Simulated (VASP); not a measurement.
# ZrGeSb (P4/nmm) in VASP: notebook

ZrGeSb is run at these levels: PBEsol; tasks: single point.

All numbers are computed with VASP 6.6.1; they aren't measurements. Logs are shortened: lines on timing, memory, paths and dates and some standing lists are left out, and cuts for length are marked.

**1. The cell of the first run**

Symmetry: P4/nmm, No. 129, tetragonal system. Conventional cell: a = 3.783 Å, b = 3.783 Å, c = 8.627 Å, α = 90.00°, β = 90.00°, γ = 90.00°. Within 3.8 Å of Zr (site symmetry 4mm) lie 4 Ge at 2.86 Å and 5 Sb at 2.93 to 3.13 Å and 4 Zr at 3.78 Å. Ge (site symmetry -4m2) has 4 Ge at 2.68 Å and 4 Zr at 2.86 Å within 3.5 Å. Within 3.9 Å of Sb (site symmetry 4mm) lie 5 Zr at 2.93 to 3.13 Å and 8 Sb at 3.30 to 3.78 Å and 4 Ge at 3.85 Å.

**2. Single point, PBEsol**

INCAR

```
SYSTEM = ZrGeSb
PREC = Accurate
ENCUT = 500
EDIFF = 1E-6
ISMEAR = 0
SIGMA = 0.05
LREAL = .FALSE.
LASPH = .TRUE.
NELM = 120
ALGO = Normal
ISIF = 2
LWAVE = .FALSE.
LCHARG = .FALSE.
GGA = PS
NBANDS = 40
GGA_COMPAT = .FALSE.
```

KPOINTS

```
regular mesh
0
G
  12 12 6
  0 0 0
```

POSCAR

```
ZrGeSb
1.0
    3.7830238792      0.0000000000      0.0000000000
    0.0000000000      3.7830238792      0.0000000000
    0.0000000000      0.0000000000      8.6271130833
Zr Ge Sb
2 2 2
Direct
    0.5000000000      0.0000000000      0.2494107100
    0.0000000000      0.5000000000      0.7505892900
    0.5000000000      0.5000000000      0.0000000000
    0.0000000000      0.0000000000      0.0000000000
    0.5000000000      0.0000000000      0.6116746600
    0.0000000000      0.5000000000      0.3883253400
```

Potentials or basis: VASP PAW PBE potentials, release 64 (Zr_sv, Ge_d, Sb).

Launch:

```sh
$ cat potpaw_PBE.64/Zr_sv/POTCAR potpaw_PBE.64/Ge_d/POTCAR potpaw_PBE.64/Sb/POTCAR > POTCAR
$ mpirun -np 1 vasp_std > vasp.out
```

OUTCAR:

```text
SYSTEM = ZrGeSb
   PREC = Accurate
   ENCUT = 500
   EDIFF = 1E-6
   ISMEAR = 0
   LREAL = .FALSE.
   LASPH = .TRUE.
   NELM = 120
   ISIF = 2
   GGA = PS

 ion  position               nearest neighbor table
   1  0.500  0.000  0.249-   3 2.86   4 2.86   3 2.86   4 2.86   6 2.93   6 2.93   6 2.93   6 2.93
                             5 3.13
   2  0.000  0.500  0.751-   3 2.86   4 2.86   4 2.86   3 2.86   5 2.93   5 2.93   5 2.93   5 2.93
                             6 3.13
   3  0.500  0.500  0.000-   4 2.68   4 2.68   4 2.68   4 2.68   2 2.86   2 2.86   1 2.86   1 2.86

   4  0.000  0.000  0.000-   3 2.68   3 2.68   3 2.68   3 2.68   2 2.86   1 2.86   1 2.86   2 2.86

   5  0.500  0.000  0.612-   2 2.93   2 2.93   2 2.93   2 2.93   1 3.13   6 3.30   6 3.30   6 3.30
                             6 3.30
   6  0.000  0.500  0.388-   1 2.93   1 2.93   1 2.93   1 2.93   2 3.13   5 3.30   5 3.30   5 3.30
                             5 3.30

  LATTYP: Found a simple tetragonal cell.
 ALAT       =     3.7830238792
 C/A-ratio  =     2.2804807368

  Lattice vectors:

 A1 = (   3.7830238792,   0.0000000000,   0.0000000000)
 A2 = (   0.0000000000,   3.7830238792,   0.0000000000)
 A3 = (   0.0000000000,   0.0000000000,   8.6271130833)

Analysis of symmetry for initial positions (statically):
=====================================================================
 Subroutine PRICEL returns:
 Original cell was already a primitive cell.

 Routine SETGRP: Setting up the symmetry group for a
 simple tetragonal supercell.

 Subroutine GETGRP returns: Found 16 space group operations
 (whereof  8 operations were pure point group operations)
 out of a pool of 16 trial point group operations.

The static configuration has the point symmetry D_2d.
 The point group associated with its full space group is D_4h.

Analysis of symmetry for dynamics (positions and initial velocities):
=====================================================================
 Subroutine PRICEL returns:
 Original cell was already a primitive cell.

 Routine SETGRP: Setting up the symmetry group for a
 simple tetragonal supercell.

 Subroutine GETGRP returns: Found 16 space group operations
 (whereof  8 operations were pure point group operations)
 out of a pool of 16 trial point group operations.

The dynamic configuration has the point symmetry D_2d.
 The point group associated with its full space group is D_4h.

 Subroutine INISYM returns: Found 16 space group operations
 (whereof  8 operations are pure point group operations),
 and found     1 'primitive' translations

----------------------------------------------------------------------------------------

                                     Primitive cell

  volume of cell :     123.4649

  direct lattice vectors                    reciprocal lattice vectors
     3.783023879  0.000000000  0.000000000     0.264338802  0.000000000  0.000000000
     0.000000000  3.783023879  0.000000000     0.000000000  0.264338802  0.000000000
     0.000000000  0.000000000  8.627113083     0.000000000  0.000000000  0.115913631

  length of vectors
     3.783023879  3.783023879  8.627113083     0.264338802  0.264338802  0.115913631

  position of ions in fractional coordinates (direct lattice)
     0.500000000  0.000000000  0.249410710
     0.000000000  0.500000000  0.750589290
     0.500000000  0.500000000  0.000000000
     0.000000000  0.000000000  0.000000000
     0.500000000  0.000000000  0.611674660
     0.000000000  0.500000000  0.388325340

  ion indices of the primitive-cell ions
   primitive index   ion index
                 1           1
                 2           2
                 3           3
                 4           4
                 5           5
                 6           6

----------------------------------------------------------------------------------------

 KPOINTS: regular mesh

Automatic generation of k-mesh.
 Grid dimensions read from file:
 generate k-points for:   12   12    6

 Generating k-lattice:

  Cartesian coordinates                     Fractional coordinates (reciprocal lattice)
     0.022028233  0.000000000  0.000000000     0.083333333  0.000000000  0.000000000
     0.000000000  0.022028233  0.000000000     0.000000000  0.083333333  0.000000000
     0.000000000  0.000000000  0.019318938     0.000000000  0.000000000  0.166666667

  Length of vectors
     0.022028233  0.022028233  0.019318938

  Shift w.r.t. Gamma in fractional coordinates (k-lattice)
     0.000000000  0.000000000  0.000000000

 Subroutine IBZKPT returns following result:
 ===========================================

 Found    112 irreducible k-points:

 Following reciprocal coordinates:
            Coordinates               Weight
  0.000000  0.000000  0.000000      1.000000
  0.083333  0.000000  0.000000      4.000000
  0.166667  0.000000  0.000000      4.000000
  0.250000  0.000000  0.000000      4.000000
  0.333333  0.000000  0.000000      4.000000
  0.416667  0.000000  0.000000      4.000000
[... 16 lines left out ...]
  0.333333  0.333333  0.000000      4.000000
  0.416667  0.333333  0.000000      8.000000
 [... further k-points ...]
   k-points           NKPTS =    112   k-points in BZ     NKDIM =    112   number of bands    NBANDS=     40
   number of dos      NEDOS =    301   number of ions     NIONS =      6
   total plane-waves  NPLWV =  50176
   dimension x,y,z NGX =    28 NGY =   28 NGZ =   64
   dimension x,y,z NGXF=    56 NGYF=   56 NGZF=  128
   ions per type =               2   2   2
   NGX,Y,Z   is equivalent  to a cutoff of  12.30, 12.30, 12.33 a.u.
   NGXF,Y,Z  is equivalent  to a cutoff of  24.61, 24.61, 24.67 a.u.
 SYSTEM =  ZrGeSb
   PREC   = accura    normal or accurate (medium, high low for compatibility)
   ISTART =      0    job   : 0-new  1-cont  2-samecut
   ICHARG =      2    charge: 1-file 2-atom 10-const
   ISPIN  =      1    spin polarized calculation?
   LNONCOLLINEAR =      F non collinear calculations
   LSORBIT =      F    spin-orbit coupling
   LASPH  =      T    aspherical Exc in radial PAW
   ENCUT  =  500.0 eV  36.75 Ry    6.06 a.u.   6.90  6.90 15.73*2*pi/ulx,y,z
   NELM   =    120;   NELMIN=  2; NELMDL= -5     # of ELM steps
   EDIFF  = 0.1E-05   stopping-criterion for ELM
   LREAL  =      F    real-space projection
[... 7 lines left out ...]
   TEBEG  =    0.0;   TEEND  =   0.0 temperature during run
   PSTRESS=    0.0 pullay stress
   NELECT =      62.0000    total number of electrons
   NUPDOWN=      -1.0000    fix difference up-down
   EMIN   =  10.00;   EMAX   =-10.00  energy-range for DOS
   EFERMI =   0.00;   METHOD = LEGACY
   ISMEAR =     0;   SIGMA  =   0.05  broadening in eV -4-tet -1-fermi 0-gaus
   EFERMI_NEDOS =   21; number of points for ismear=-14 and -15
   IALGO  =     38    algorithm
   IMIX   =      4    mixing-type and parameters
     AMIX     =   0.40;   BMIX     =  1.00
     AMIX_MAG =   1.60;   BMIX_MAG =  1.00
  volume/ion in A,a.u.               =      20.58       138.86
  Fermi-wavevector in a.u.,A,eV,Ry     =   1.301240  2.458988 23.037743  1.693226
  Thomas-Fermi vector in A             =   2.432387
   LORBIT       =      0    0 simple, 1 ext, 2 COOP (PROOUT), +10 PAW based schemes
   GGA     = PS    functional components
   LHFCALC =     F    Hartree Fock is set to
   AEXX    =    0.0000 exact exchange contribution
   IVDW    =     0    specifies the selected vdW correction
   LEPSILON=     F    determine dielectric tensor
   LRPA    =     F    only Hartree local field effects (RPA)
 non-spin polarized calculation
 Gauss-broadening in eV      SIGMA  =   0.05
  energy-cutoff  :      500.00
  volume of cell :      123.46
 maximum number of plane-waves:      3163
 NGX is ok and might be reduce to    28
   NGX = 13   NGY = 13   NGZ = 31

 number of electron      61.9999924 magnetization

 Free energy of the ion-electron system (eV)
  ---------------------------------------------------
  ext. energy  EPLUGINS =         0.00000000
  ---------------------------------------------------
  free energy    TOTEN  =       -41.24162763 eV

  energy without entropy =      -41.23901835  energy(sigma->0) =      -41.24032299

 E-fermi :   8.8488     XC(G=0): -11.4099

 val. band max:        8.8362895972   @ k =   0.2500   0.2500   0.5000
 cond. band min:       8.8786257432   @ k =   0.5000   0.0000   0.0000
 fundamental gap:      0.0423361460
 Fermi energy:         8.8488159241

 k-point     1 :       0.0000    0.0000    0.0000
  band No.  band energies     occupation
      1     -39.5917      2.00000
      2     -39.5911      2.00000
      3     -17.7758      2.00000
      4     -17.7511      2.00000
      5     -17.6522      2.00000
      6     -17.6522      2.00000
[... 32 lines left out ...]
     39      13.6009      0.00000
     40      13.9779      0.00000

 k-point     2 :       0.0833    0.0000    0.0000
  band No.  band energies     occupation
      1     -39.5913      2.00000
      2     -39.5907      2.00000
      3     -17.7744      2.00000
      4     -17.7506      2.00000
      5     -17.6610      2.00000
      6     -17.6593      2.00000
[... 32 lines left out ...]
     39      13.5806      0.00000
     40      13.8318      0.00000

 k-point     3 :       0.1667    0.0000    0.0000
  band No.  band energies     occupation
      1     -39.5900      2.00000
      2     -39.5895      2.00000
      3     -17.7707      2.00000
      4     -17.7492      2.00000
      5     -17.6849      2.00000
      6     -17.6834      2.00000
[... 853 lines left out ...]
  band No.  band energies     occupation
      1     -39.5818      2.00000
      2     -39.5816      2.00000
      3     -17.7476      2.00000
      4     -17.7392      2.00000
      5     -17.7358      2.00000
      6     -17.7339      2.00000
[... 32 lines left out ...]
     39      13.1079      0.00000
     40      13.5422      0.00000

 k-point    24 :       0.4167    0.3333    0.0000
  band No.  band energies     occupation
      1     -39.5806      2.00000
      2     -39.5805      2.00000
      3     -17.7568      2.00000
      4     -17.7552      2.00000
      5     -17.7402      2.00000
      6     -17.7377      2.00000
[... 32 lines left out ...]
     39      13.5055      0.00000
     40      13.5146      0.00000

 [... further k-points ...]

------------------------ aborting loop because EDIFF is reached ----------------------------------------

  FORCE on cell =-STRESS in cart. coord.  units (eV):
  Direction    XX          YY          ZZ          XY          YZ          ZX
  --------------------------------------------------------------------------------------
  -------------------------------------------------------------------------------------
  Total        0.2840362      0.2840362     -0.4271716      0.0000000      0.0000000      0.0000000
  in kB        3.6858756      3.6858756     -5.5433111      0.0000000      0.0000000      0.0000000
  external PRESSURE =       0.6094800 kB  Pullay stress =       0.0000000 kB

 VOLUME and BASIS-vectors are now :
 -----------------------------------------------------------------------------
  energy-cutoff  :      500.00
  volume of cell :      123.46
      direct lattice vectors                 reciprocal lattice vectors
     3.783023879  0.000000000  0.000000000     0.264338802  0.000000000  0.000000000
     0.000000000  3.783023879  0.000000000     0.000000000  0.264338802  0.000000000
     0.000000000  0.000000000  8.627113083     0.000000000  0.000000000  0.115913631

 POSITION                                       TOTAL-FORCE (eV/Angst)
 -----------------------------------------------------------------------------------
      1.89151      0.00000      2.15169         0.000000     -0.000000      0.002038
      0.00000      1.89151      6.47542         0.000000      0.000000     -0.002038
      1.89151      1.89151      0.00000         0.000000     -0.000000      0.000000
      0.00000      0.00000      0.00000        -0.000000      0.000000      0.000000
      1.89151      0.00000      5.27699        -0.000000      0.000000     -0.093749
      0.00000      1.89151      3.35013         0.000000      0.000000      0.093749
 -----------------------------------------------------------------------------------
    total drift:                                0.000000      0.000000     -0.000000

  FREE ENERGIE OF THE ION-ELECTRON SYSTEM (eV)
  ---------------------------------------------------
  free  energy   TOTEN  =       -41.2416276280 eV

  energy  without entropy=      -41.2390183464  energy(sigma->0) =      -41.24032299
```

Wall time 12 min (1 thread of Intel Xeon 8259CL, shared host); peak memory 0.56 GiB.

Results:

| Item | Value |
| --- | --- |
| Free energy | -41.2416 eV |
| Pressure | 0.1 GPa |
| Largest force | 0.094 eV/Å |
| Band gap on the k mesh | zero (bands 31 and 32 overlap by 2.28 eV) |

Forces in eV/Å, atoms in the order of the input:
```
Zr   0.000  0.000  0.002
Zr   0.000  0.000 -0.002
Ge   0.000  0.000  0.000
Ge   0.000  0.000  0.000
Sb   0.000  0.000 -0.094
Sb   0.000  0.000  0.094
```

Stress tensor (GPa, compression positive):
```
 0.37  0.00  0.00
 0.00  0.37  0.00
 0.00  0.00 -0.55
```

Levels at points of the mesh, in eV from the Fermi level:
```
           k point  band 28  band 29  band 30  band 31  band 32  band 33  band 34  band 35
(0.00, 0.00, 0.00)    -1.15    -1.15     0.47     0.56     0.73     0.73     1.54     2.14
(0.50, 0.00, 0.00)    -1.07    -1.06    -1.06     0.03     0.03     1.85     1.85     2.93
(0.50, 0.50, 0.00)    -2.38    -1.69    -1.69    -1.30    -1.30     3.43     3.43     3.57
(0.00, 0.00, 0.50)    -1.44    -1.44     0.22     0.89     0.97     1.33     1.33     2.16
(0.50, 0.00, 0.50)    -1.19    -0.57    -0.57     0.42     0.42     2.43     2.43     2.64
(0.50, 0.50, 0.50)    -1.66    -1.57    -1.57    -1.40    -1.40     2.33     2.33     3.43
```

Caveat: the PAW data sets were made with another functional, which shifts forces and pressure a little; spin-orbit coupling is left out, which moves the levels of the heavy elements.

**3. Single point, PBEsol**

This run uses another cell than the first one, of 21.21 Å³/atom.

INCAR

```
SYSTEM = ZrGeSb
PREC = Accurate ; ENCUT = 500
EDIFF = 1E-6 ; ISMEAR = 0
SIGMA = 0.05 ; LREAL = .FALSE.
LASPH = .TRUE. ; NELM = 120
ALGO = Normal ; ISIF = 2
LWAVE = .FALSE. ; LCHARG = .FALSE.
GGA = PS ; NBANDS = 40
GGA_COMPAT = .FALSE.
```

KPOINTS

```
Automatic mesh
0
G
  12 12 6
  0 0 0
```

POSCAR, as its differences from that of step 2:

```diff
@@ -2,5 +2,5 @@
 1.0
-    3.7830238792      0.0000000000      0.0000000000
-    0.0000000000      3.7830238792      0.0000000000
-    0.0000000000      0.0000000000      8.6271130833
+    3.8216288300      0.0000000000      0.0000000000
+    0.0000000000      3.8216288300      0.0000000000
+    0.0000000000      0.0000000000      8.7151509300
 Zr Ge Sb
```

Potentials or basis: VASP PAW PBE potentials, release 64 (Zr_sv, Ge_d, Sb).

Launch:

```sh
$ cat potpaw_PBE.64/Zr_sv/POTCAR potpaw_PBE.64/Ge_d/POTCAR potpaw_PBE.64/Sb/POTCAR > POTCAR
$ mpirun -np 1 vasp_std > vasp.out
```

Wall time 14 min (1 thread of Intel Xeon 8259CL, shared host); peak memory 0.57 GiB.

Results (log left out):

```
Free energy            : -41.2058 eV
Pressure               : -3.1 GPa
Largest force          : 0.036 eV/Å
Band gap on the k mesh : zero (bands 31 and 32 overlap by 2.18 eV)
```

Forces in eV/Å, atoms in the order of the input:
```
Zr   0.000  0.000 -0.006
Zr   0.000  0.000  0.006
Ge   0.000  0.000  0.000
Ge   0.000  0.000  0.000
Sb   0.000  0.000 -0.036
Sb   0.000  0.000  0.036
```

Stress tensor (GPa, compression positive):
```
-2.77  0.00  0.00
 0.00 -2.77  0.00
 0.00  0.00 -3.68
```

Levels at points of the mesh, in eV from the Fermi level:
| k point | band 29 | band 30 | band 31 | band 32 | band 33 | band 34 |
| --- | --- | --- | --- | --- | --- | --- |
| (0.00, 0.00, 0.00) | -1.13 | 0.49 | 0.51 | 0.70 | 0.70 | 1.42 |
| (0.50, 0.00, 0.00) | -1.02 | -1.02 | 0.04 | 0.04 | 1.76 | 1.76 |
| (0.50, 0.50, 0.00) | -1.63 | -1.63 | -1.30 | -1.30 | 3.30 | 3.30 |
| (0.00, 0.00, 0.50) | -1.37 | 0.11 | 0.82 | 0.96 | 1.27 | 1.27 |
| (0.50, 0.00, 0.50) | -0.54 | -0.54 | 0.41 | 0.41 | 2.32 | 2.32 |
| (0.50, 0.50, 0.50) | -1.54 | -1.54 | -1.36 | -1.36 | 2.25 | 2.25 |

Caveat: the cell stands under tension; the PAW data sets were made with another functional, which shifts forces and pressure a little; spin-orbit coupling is left out, which moves the levels of the heavy elements.
